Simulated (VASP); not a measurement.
## GaN: time-dependent DFT spectra

Wanted: excitation energies of GaN from time-dependent DFT. No run with exact exchange ended well, so the account stays semilocal. The cell is of the zinc-blende type, one of the forms listed for this formula. The start is a computed cell from the Materials Project.

Main program and level: VASP 6.6.1; LDA; plane waves and PAW (Ga_d, N), in the first sound run; inputs show where later runs differ.

Report form: the programs' logs are mostly left out.

### Step 1. The structure

Symmetry: F-43m, No. 216, cubic system. The conventional cell has a = 4.507 Å, b = 4.507 Å, c = 4.507 Å, α = 90.00°, β = 90.00°, γ = 90.00°. Nearest to Ga lie 4 N at 1.95 Å. Nearest to N lie 4 Ga at 1.95 Å. Farther neighbours and most contacts between anions are not listed.

As a file:

```xyz
2
Lattice="0.0000 2.2535 2.2535 2.2535 0.0000 2.2535 2.2535 2.2535 0.0000" Properties=species:S:1:pos:R:3 pbc="T T T"
Ga    0.0000    0.0000    0.0000
N     1.1268    1.1268    1.1268
```

### Step 2. Ground state at LDA

The orbitals come from a self-consistent LDA run. EDIFF is tight for accurate orbitals, and a narrow smearing avoids fractional occupations.

INCAR reads:

```
SYSTEM = GaN
PREC = Accurate
ENCUT = 420
EDIFF = 1E-08
NELM = 100
ISMEAR = 0
SIGMA = 0.01
LREAL = .FALSE.
ALGO = Normal
GGA = CA
NBANDS = 15
LORBIT = 11
LWAVE = .TRUE.
LCHARG = .FALSE.
KPAR = 4
```

POSCAR reads:

```
GaN
1.0
    0.0000000000      2.2535006075      2.2535006075
    2.2535006075      0.0000000000      2.2535006075
    2.2535006075      2.2535006075      0.0000000000
Ga N
1 1
Direct
    0.0000000000      0.0000000000      0.0000000000
    0.2500000000      0.2500000000      0.2500000000
```

KPOINTS reads:

```
Automatic mesh
0
Gamma
6 6 6
0 0 0
```

Potentials, in the order of the species: Ga_d and N (PBE family, release 64).

Command:

```console
$ mpirun -np 4 vasp_std
```

Run time: 2.8 s. Hardware: 4 MPI ranks of Intel Xeon Platinum 8259CL at 2.50GHz (Skylake/Cascade Lake), shared host; peak memory 0.47 GiB.

The gap is read on the k-mesh alone, so it is an upper bound where the band edges lie off the mesh. The PAW data sets were made with PBE, though LDA sets exist; this is a small mismatch.

A gap read on the k-mesh alone can miss the band edges.

Numbers from this step:

```yaml
free_energy_toten: -13.99 eV
fermi_energy: 5.022 eV
pressure: -7.943 GPa
gap_on_the_k_mesh: 1.733 eV
least_direct_gap_on_the_k_mesh: 1.733 eV
```

### Step 3. Empty bands

ALGO = Exact diagonalises the converged Hamiltonian in one step, and LOPTICS writes the k-derivatives of the orbitals (WAVEDER), which give the transition dipoles.

INCAR reads:

```
SYSTEM = GaN
PREC = Accurate
ENCUT = 420
ISMEAR = 0
SIGMA = 0.01
LREAL = .FALSE.
GGA = CA
NBANDS = 28
ALGO = Exact
NELM = 1
LWAVE = .TRUE.
LCHARG = .FALSE.
LOPTICS = .TRUE.
NEDOS = 1000
CSHIFT = 0.1
```

POSCAR is that of step 2.

KPOINTS is that of step 2.

Command:

```console
$ mpirun -np 4 vasp_std
```

Wall time 3 s (4 MPI ranks); peak memory 0.49 GiB.

WAVECAR now holds 28 bands for 18 electrons. Its independent-particle dielectric tensor has xx, yy, zz = 7.1, 7.1, 7.1 on this mesh, which isn't tested for convergence in mesh or bands and lacks local fields.

### Step 4. Casida equation on LDA

This step: time-dependent LDA, Casida form; plane waves and PAW (Ga_d, N) (VASP 6.6.1).

The Casida equation, in the Tamm-Dancoff approximation (ANTIRES = 0), couples the pairs by a local exchange-correlation kernel; a semilocal kernel is short-ranged. On this coarse mesh the spectra break into peaks of single stars of k points, and those at the smallest gap weigh too much.

INCAR reads:

```
SYSTEM = GaN
PREC = Accurate
ENCUT = 420
ISMEAR = 0
SIGMA = 0.01
LREAL = .FALSE.
GGA = CA
NBANDS = 28
ALGO = TDHF
NBANDSO = 5
NBANDSV = 4
OMEGAMAX = 25
NEDOS = 1000
CSHIFT = 0.1
PRECFOCK = Fast
LWAVE = .FALSE.
LCHARG = .FALSE.
ANTIRES = 0
LFXC = .TRUE.
LADDER = .FALSE.
```

POSCAR is that of step 3.

KPOINTS is that of step 3.

Command:

```console
$ mpirun -np 4 vasp_std
```

Run time: 49 s. Hardware: 4 MPI ranks; peak memory 1.5 GiB; 3.2 min of CPU time.

This step gave:

```yaml
lowest_excitation: 1.740 eV
```

The imaginary dielectric function, xx has structure finer than the step of the table below, so its rows give means over 0.5 eV, whole bins alone (the curve runs from 0 to 25 eV). Peaks (eV: height): 3.63: 9.35, 5.18: 11.9, 6.31: 11.1, 6.81: 14.3, 7.13: 14.0, 9.08: 9.51, 11.26: 10.2.

From 5 filled and 4 empty bands alone, without any pair above OMEGAMAX = 25 eV, so strength is missing wherever others contribute; lines are broadened by CSHIFT, which also makes the tail under the first line. Table of imaginary dielectric function, xx by photon energy; means over each step:

```tsv
photon energy (eV)	imaginary dielectric function, xx
0.5	0.0548
1.0	0.196
1.5	2.64
2.0	2.38
2.5	0.307
3.0	0.465
3.5	4.68
4.0	1.17
4.5	1.79
5.0	5.33
5.5	4.29
6.0	3.62
6.5	9.02
7.0	12.3
7.5	5.43
8.0	2.63
8.5	3.91
9.0	7.53
9.5	6.26
10.0	5.31
10.5	4.07
11.0	5.21
11.5	6.97
12.0	4.49
12.5	4.61
13.0	3.62
13.5	2.93
14.0	1.87
14.5	1.32
15.0	0.647
15.5	0.610
16.0	0.352
16.5	0.394
17.0	0.252
17.5	0.311
18.0	0.289
18.5	0.100
19.0	0.106
19.5	0.0684
20.0	0.0319
20.5	0.0543
21.0	0.0441
21.5	0.0681
22.0	0.0566
22.5	0.0936
23.0	0.153
23.5	0.149
24.0	0.174
24.5	0.165
```

The lowest excitation lies at 1.740 eV, +7 meV against the direct gap of these orbitals. Peak heights aren't converged with the mesh, least of all at the onset.

### Step 5. Random-phase approximation on LDA

This step: RPA spectrum on LDA; plane waves and PAW (Ga_d, N) (VASP 6.6.1).

With the exchange-correlation kernel off, only the local fields remain: the random-phase approximation.

Edit INCAR of step 4 so:

```diff
@@ -18,3 +18,3 @@
 ANTIRES = 0
-LFXC = .TRUE.
+LFXC = .FALSE.
 LADDER = .FALSE.
```

POSCAR is that of step 4.

KPOINTS is that of step 4.

Command:

```console
$ mpirun -np 4 vasp_std
```

Elapsed: 47 s, on 4 MPI ranks; peak memory 1.5 GiB; 3.1 min of CPU time.

Numbers from this step:

- lowest excitation: 1.742 eV

The imaginary dielectric function, xx has structure finer than the step of the table below, so its rows give means over 0.5 eV, whole bins alone (the curve runs from 0 to 25 eV). Peaks (eV: height): 3.63: 9.18, 5.18: 11.1, 6.38: 9.10, 6.88: 13.5, 7.13: 15.3, 9.08: 9.02, 11.34: 9.80.

From 5 filled and 4 empty bands alone, without any pair above OMEGAMAX = 25 eV, so strength is missing wherever others contribute; lines are broadened by CSHIFT, which also makes the tail under the first line. Table of imaginary dielectric function, xx by photon energy; means over each step:

```tsv
photon energy (eV)	imaginary dielectric function, xx
0.5	0.0528
1.0	0.189
1.5	2.54
2.0	2.36
2.5	0.294
3.0	0.428
3.5	4.37
4.0	1.14
4.5	1.58
5.0	4.73
5.5	4.17
6.0	3.00
6.5	7.80
7.0	12.5
7.5	5.74
8.0	2.85
8.5	3.69
9.0	7.06
9.5	6.08
10.0	5.55
10.5	3.97
11.0	4.92
11.5	7.33
12.0	4.70
12.5	4.94
13.0	4.32
13.5	3.45
14.0	2.32
14.5	1.60
15.0	0.823
15.5	0.763
16.0	0.414
16.5	0.479
17.0	0.279
17.5	0.331
18.0	0.371
18.5	0.131
19.0	0.130
19.5	0.0935
20.0	0.0379
20.5	0.0608
21.0	0.0455
21.5	0.0695
22.0	0.0567
22.5	0.0947
23.0	0.153
23.5	0.148
24.0	0.172
24.5	0.192
```

The lowest excitation lies at 1.742 eV, +10 meV against the direct gap of these orbitals. Peak heights aren't converged with the mesh, least of all at the onset.

### Step 6. Summary

This step: time-dependent LDA; plane waves and PAW (VASP 6.6.1).

Derived from the runs above.

Cost is wall time times ranks on a shared host, for this step alone, without the steps before it. Excitations by level:

```tsv
level	first excitation (eV)	cost (core minutes)
Casida equation on LDA	1.74	3.27
random phases on LDA	1.742	3.13
```

### Step 7. What came out

| Quantity | Value |
| --- | --- |
| Casida equation on LDA | lowest vertical excitation 1.740 eV; direct gap 1.733 eV |
| RPA on LDA | lowest vertical excitation 1.742 eV; direct gap 1.733 eV |

What this shows: The LDA kernel binds nothing: its lowest excitation, 1.740 eV, sits at the direct gap of 1.733 eV. Only the bands set by NBANDSO and NBANDSV form pairs, and any pair above OMEGAMAX = 25 eV is dropped, so the spectrum is that of this window; the window can cut degenerate bands. Spin-orbit coupling is left out; with Ga in the cell it can split or shift band edges, by an amount that depends on which atoms form them and isn't tested here. The given cell is kept, although it stands at -7.9 GPa at LDA and ENCUT = 420 eV, which holds the mismatch of the given cell with this functional and any basis-set error. Not tabulated here, as repeats of values shown or as unfit to read for their mesh, reference level or band range: eps2 curves (empty bands); eps1 curves and static values (Casida equation, empty bands, random phases); line lists of runs without attraction (Casida equation, random phases).

[Lines on the potential files, build, host, timing and source positions are cut from VASP's logs without a mark.]

[Logs are printed without paths, hosts, clocks, repeated set-up lines and the standing remarks that a program may print on its own settings, such as how far it seeks lower states.]

[Hosts, paths, dates, database ids (printed as entryN), source tags and the programs' standing remarks are cut or masked in the printed files.]

[Pressures printed for these runs are not shown converged in the cutoff: they can be off by several GPa and have the wrong sign.]

[In band tables of VASP the shares of atoms and orbitals are scaled to a sum of 1 inside the atoms' spheres.]
